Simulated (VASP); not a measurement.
# CrIr (P-6m2) in VASP: single point with PBEsol

Aim: the single point of CrIr with PBEsol.

Everything below comes from runs of VASP 6.6.1. Logs are shortened: lines on timing, memory, paths and dates and some standing lists are left out, and cuts for length are marked.

### Step 1. The cell of the first run

The structure is hexagonal, space group P-6m2 (No. 187). Conventional cell: a = 2.516 Å, b = 2.516 Å, c = 4.406 Å, α = 90.00°, β = 90.00°, γ = 120.00°. Ir (site symmetry -6m2) has 6 Ir at 2.52 Å and 6 Cr at 2.64 Å as nearest neighbours. Cr (site symmetry -6m2) is surrounded by 6 Cr at 2.52 Å and 6 Ir at 2.64 Å.

The cell comes from a database or a generator and needn't be the stable form of this composition.

### Step 2. Single point, PBEsol, collinear spin, typed start (W replaced by Cr, lengths x 0.954, strained and moved within the space group)

INCAR reads:

```
SYSTEM = CrIr
PREC = Accurate
ENCUT = 520
EDIFF = 1E-6
ISMEAR = 0
SIGMA = 0.1
LREAL = .False.
LASPH = .True.
NELM = 150
ALGO = Normal
ISIF = 2
LWAVE = .False.
LCHARG = .True.
ISPIN = 2
MAGMOM = 0 3
LORBIT = 11
LMAXMIX = 4
GGA = PS
LELF = .True.
LVHAR = .True.
NBANDS = 22
```

KPOINTS reads:

```
regular mesh
0
Gamma
  9 9 4
  0 0 0
```

POSCAR reads:

```
CrIr
1.0
    2.5163491896      0.0000000000      0.0000000000
   -1.2581745948      2.1792223230      0.0000000000
    0.0000000000      0.0000000000      4.4061498033
Ir Cr
1 1
Direct
    0.0000000000      0.0000000000      0.5000000000
    0.6666666700      0.3333333300      0.0000000000
```

Potentials or basis: VASP PAW PBE potentials, release 64 (Ir, Cr_pv).

Command:

```
$ cat potpaw_PBE.64/Ir/POTCAR potpaw_PBE.64/Cr_pv/POTCAR > POTCAR
$ mpirun -np 1 vasp_std > vasp.out
```

OUTCAR:

```text
SYSTEM = CrIr
   PREC = Accurate
   ENCUT = 520
   EDIFF = 1E-6
   ISMEAR = 0
   LREAL = .False.
   LASPH = .True.
   NELM = 150
   ISIF = 2
   ISPIN = 2
   LORBIT = 11
   GGA = PS

 ion  position               nearest neighbor table
   1  0.000  0.000  0.500-   2 2.64   2 2.64   2 2.64   2 2.64   2 2.64   2 2.64
   2  0.667  0.333  0.000-   1 2.64   1 2.64   1 2.64   1 2.64   1 2.64   1 2.64

  LATTYP: Found a hexagonal cell.
 ALAT       =     2.5163491896
 C/A-ratio  =     1.7510088908

  Lattice vectors:

 A1 = (   2.5163491896,   0.0000000000,   0.0000000000)
 A2 = (  -1.2581745948,   2.1792223230,   0.0000000000)
 A3 = (   0.0000000000,   0.0000000000,   4.4061498033)

Analysis of symmetry for initial positions (statically):
=====================================================================
 Subroutine PRICEL returns:
 Original cell was already a primitive cell.

 Routine SETGRP: Setting up the symmetry group for a
 hexagonal supercell.

 Subroutine GETGRP returns: Found 12 space group operations
 (whereof 12 operations were pure point group operations)
 out of a pool of 24 trial point group operations.

The static configuration has the point symmetry D_3h.

Analysis of symmetry for dynamics (positions and initial velocities):
=====================================================================
 Subroutine PRICEL returns:
 Original cell was already a primitive cell.

 Routine SETGRP: Setting up the symmetry group for a
 hexagonal supercell.

 Subroutine GETGRP returns: Found 12 space group operations
 (whereof 12 operations were pure point group operations)
 out of a pool of 24 trial point group operations.

The dynamic configuration has the point symmetry D_3h.

Analysis of structural, dynamic, and magnetic symmetry:
=====================================================================
 Subroutine PRICEL returns:
 Original cell was already a primitive cell.

 Routine SETGRP: Setting up the symmetry group for a
 hexagonal supercell.

 Subroutine GETGRP returns: Found 12 space group operations
 (whereof 12 operations were pure point group operations)
 out of a pool of 24 trial point group operations.

The overall configuration has the point symmetry D_3h.

 Subroutine INISYM returns: Found 12 space group operations
 (whereof 12 operations are pure point group operations),
 and found     1 'primitive' translations

----------------------------------------------------------------------------------------

                                     Primitive cell

  volume of cell :      24.1619

  direct lattice vectors                    reciprocal lattice vectors
     2.516349190  0.000000000  0.000000000     0.397401125  0.229439647  0.000000000
    -1.258174595  2.179222323  0.000000000     0.000000000  0.458879294  0.000000000
     0.000000000  0.000000000  4.406149803     0.000000000  0.000000000  0.226955516

  length of vectors
     2.516349190  2.516349190  4.406149803     0.458879294  0.458879294  0.226955516

  position of ions in fractional coordinates (direct lattice)
     0.000000000  0.000000000  0.500000000
     0.666666670  0.333333330  0.000000000

  ion indices of the primitive-cell ions
   primitive index   ion index
                 1           1
                 2           2

----------------------------------------------------------------------------------------

 KPOINTS: regular mesh

Automatic generation of k-mesh.
 Grid dimensions read from file:
 generate k-points for:    9    9    4

 Generating k-lattice:

  Cartesian coordinates                     Fractional coordinates (reciprocal lattice)
     0.044155681  0.025493294  0.000000000     0.111111111 -0.000000000  0.000000000
     0.000000000  0.050986588  0.000000000     0.000000000  0.111111111  0.000000000
     0.000000000  0.000000000  0.056738879     0.000000000  0.000000000  0.250000000

  Length of vectors
     0.050986588  0.050986588  0.056738879

  Shift w.r.t. Gamma in fractional coordinates (k-lattice)
     0.000000000  0.000000000  0.000000000

 Subroutine IBZKPT returns following result:
 ===========================================

 Found     36 irreducible k-points:

 Following reciprocal coordinates:
            Coordinates               Weight
  0.000000  0.000000  0.000000      1.000000
  0.111111  0.000000  0.000000      6.000000
  0.222222 -0.000000  0.000000      6.000000
  0.333333 -0.000000  0.000000      6.000000
  0.444444 -0.000000  0.000000      6.000000
  0.111111  0.111111  0.000000      6.000000
[... 16 lines left out ...]
  0.333333  0.222222  0.250000     24.000000
  0.333333  0.333333  0.250000      4.000000
 [... further k-points ...]
   k-points           NKPTS =     36   k-points in BZ     NKDIM =     36   number of bands    NBANDS=     22
   number of dos      NEDOS =    301   number of ions     NIONS =      2
   total plane-waves  NPLWV =  14400
   dimension x,y,z NGX =    20 NGY =   20 NGZ =   36
   dimension x,y,z NGXF=    40 NGYF=   40 NGZF=   72
   ions per type =               1   1
   NGX,Y,Z   is equivalent  to a cutoff of  13.21, 13.21, 13.58 a.u.
   NGXF,Y,Z  is equivalent  to a cutoff of  26.43, 26.43, 27.17 a.u.
 SYSTEM =  CrIr
   PREC   = accura    normal or accurate (medium, high low for compatibility)
   ISTART =      0    job   : 0-new  1-cont  2-samecut
   ICHARG =      2    charge: 1-file 2-atom 10-const
   ISPIN  =      2    spin polarized calculation?
   LNONCOLLINEAR =      F non collinear calculations
   LSORBIT =      F    spin-orbit coupling
   LASPH  =      T    aspherical Exc in radial PAW
   ENCUT  =  520.0 eV  38.22 Ry    6.18 a.u.   4.68  4.68  8.19*2*pi/ulx,y,z
   NELM   =    150;   NELMIN=  2; NELMDL= -5     # of ELM steps
   EDIFF  = 0.1E-05   stopping-criterion for ELM
   LREAL  =      F    real-space projection
   EDIFFG = 0.1E-04   stopping-criterion for IOM
   NSW    =      0    number of steps for IOM
   IBRION =     -1    ionic relax: 0-MD 1-quasi-New 2-CG
   NFREE  =      0    steps in history (QN), initial steepest desc. (CG)
   ISIF   =      2    stress and relaxation
   ISYM   =      2    0-nonsym 1-usesym 2-fastsym
   POTIM  = 0.5000    time-step for ionic-motion
   TEBEG  =    0.0;   TEEND  =   0.0 temperature during run
   PSTRESS=    0.0 pullay stress
   NELECT =      21.0000    total number of electrons
   NUPDOWN=      -1.0000    fix difference up-down
   EMIN   =  10.00;   EMAX   =-10.00  energy-range for DOS
   EFERMI =   0.00;   METHOD = LEGACY
   ISMEAR =     0;   SIGMA  =   0.10  broadening in eV -4-tet -1-fermi 0-gaus
   EFERMI_NEDOS =   21; number of points for ismear=-14 and -15
   IALGO  =     38    algorithm
   IMIX   =      4    mixing-type and parameters
     AMIX     =   0.40;   BMIX     =  1.00
     AMIX_MAG =   1.60;   BMIX_MAG =  1.00
  volume/ion in A,a.u.               =      12.08        81.53
  Fermi-wavevector in a.u.,A,eV,Ry     =   1.562323  2.952361 33.209803  2.440852
  Thomas-Fermi vector in A             =   2.665258
   LORBIT       =     11    0 simple, 1 ext, 2 COOP (PROOUT), +10 PAW based schemes
   GGA     = PS    functional components
   LHFCALC =     F    Hartree Fock is set to
   AEXX    =    0.0000 exact exchange contribution
   IVDW    =     0    specifies the selected vdW correction
   LEPSILON=     F    determine dielectric tensor
   LRPA    =     F    only Hartree local field effects (RPA)
 spin polarized calculation
 Gauss-broadening in eV      SIGMA  =   0.10
  energy-cutoff  :      520.00
  volume of cell :       24.16
 maximum number of plane-waves:       665
 NGX is ok and might be reduce to    20
   NGX =  9   NGY =  9   NGZ = 17

 number of electron      21.0000001 magnetization       0.0001846

 Free energy of the ion-electron system (eV)
  ---------------------------------------------------
  ext. energy  EPLUGINS =         0.00000000
  ---------------------------------------------------
  free energy    TOTEN  =       -19.89389420 eV

  energy without entropy =      -19.88380033  energy(sigma->0) =      -19.88884726

 E-fermi :  11.4841     XC(G=0): -14.3185

 val. band max:       11.3837822653   @ k =   0.1111   0.0000   0.0000
 cond. band min:      11.4858903065   @ k =   0.3333   0.1111   0.5000
 fundamental gap:      0.1021080412
 Fermi energy:        11.4841371465

 spin component 1

 k-point     1 :       0.0000    0.0000    0.0000
  band No.  band energies     occupation
      1     -31.6298      1.00000
      2     -30.9889      1.00000
      3     -30.9889      1.00000
      4       0.6470      1.00000
      5       4.2571      1.00000
      6       7.4863      1.00000
[... 14 lines left out ...]
     21      36.7059      0.00000
     22      36.7091      0.00000
[... 552 lines left out ...]
  band No.  band energies     occupation
      1     -31.5222      1.00000
      2     -31.5190      1.00000
      3     -31.5028      1.00000
      4       5.9424      1.00000
      5       6.0870      1.00000
      6       6.7646      1.00000
[... 14 lines left out ...]
     21      30.0196      0.00000
     22      30.0702      0.00000

 [... further k-points ...]

 spin component 2

 k-point     1 :       0.0000    0.0000    0.0000
  band No.  band energies     occupation
      1     -31.6295      1.00000
      2     -30.9887      1.00000
      3     -30.9887      1.00000
      4       0.6470      1.00000
      5       4.2571      1.00000
      6       7.4862      1.00000
[... 14 lines left out ...]
     21      36.7286      0.00000
     22      36.7854      0.00000
[... 552 lines left out ...]
  band No.  band energies     occupation
      1     -31.5220      1.00000
      2     -31.5187      1.00000
      3     -31.5025      1.00000
      4       5.9424      1.00000
      5       6.0869      1.00000
      6       6.7646      1.00000
[... 14 lines left out ...]
     21      30.0197      0.00000
     22      30.0702      0.00000

 [... further k-points ...]
[... 5 lines left out ...]
  --------------------------------------------------------------------------------------
  -------------------------------------------------------------------------------------
  Total        7.4987456      7.4987456     -2.6819693     -0.0000000      0.0000000      0.0000000
  in kB      497.2416507    497.2416508   -177.8413218     -0.0000000      0.0000000      0.0000000
  external PRESSURE =     272.2139932 kB  Pullay stress =       0.0000000 kB

 VOLUME and BASIS-vectors are now :
 -----------------------------------------------------------------------------
  energy-cutoff  :      520.00
  volume of cell :       24.16
      direct lattice vectors                 reciprocal lattice vectors
     2.516349190  0.000000000  0.000000000     0.397401125  0.229439647  0.000000000
    -1.258174595  2.179222323  0.000000000     0.000000000  0.458879294  0.000000000
     0.000000000  0.000000000  4.406149803     0.000000000  0.000000000  0.226955516

 POSITION                                       TOTAL-FORCE (eV/Angst)
 -----------------------------------------------------------------------------------
      0.00000      0.00000      2.20307         0.000000     -0.000000      0.000000
      1.25817      0.72641      0.00000        -0.000000      0.000000      0.000000
 -----------------------------------------------------------------------------------
    total drift:                               -0.000007      0.000004      0.000000

  FREE ENERGIE OF THE ION-ELECTRON SYSTEM (eV)
  ---------------------------------------------------
  free  energy   TOTEN  =       -19.8938941969 eV

  energy  without entropy=      -19.8838003256  energy(sigma->0) =      -19.88884726

 total charge

# of ion       s       p       d       tot
------------------------------------------
    1        0.803   0.946   7.164   8.913
    2        0.403   6.388   4.258  11.050
--------------------------------------------------
tot          1.207   7.335  11.422  19.963

 magnetization (x)

# of ion       s       p       d       tot
------------------------------------------
    1       -0.000  -0.000  -0.000  -0.000
    2        0.000   0.000   0.000   0.000
--------------------------------------------------
tot          0.000   0.000   0.000   0.000
```

Run time: 22 s. Hardware: 1 thread of Intel Xeon 6975P-C (Granite Rapids), shared host; peak memory 0.17 GiB.

Results:

| Item | Value |
| --- | --- |
| Free energy | -19.8939 eV |
| Pressure | 27.2 GPa |
| Band gap on the k mesh | none (metal or under the smearing width) |
| Net moment | 0.00 μB per cell |
| Valence electrons inside the program's atomic spheres | Ir 8.91; Cr 11.05 |

Caveat: the starting moments collapsed, and a magnetic state may lie lower; so large a pressure means that the cell lies far from this level's equilibrium, or that cutoff or potentials fall short; the potentials were made for another functional, which shifts forces and pressure. The run has no spin-orbit coupling, so splittings on Ir are missing.
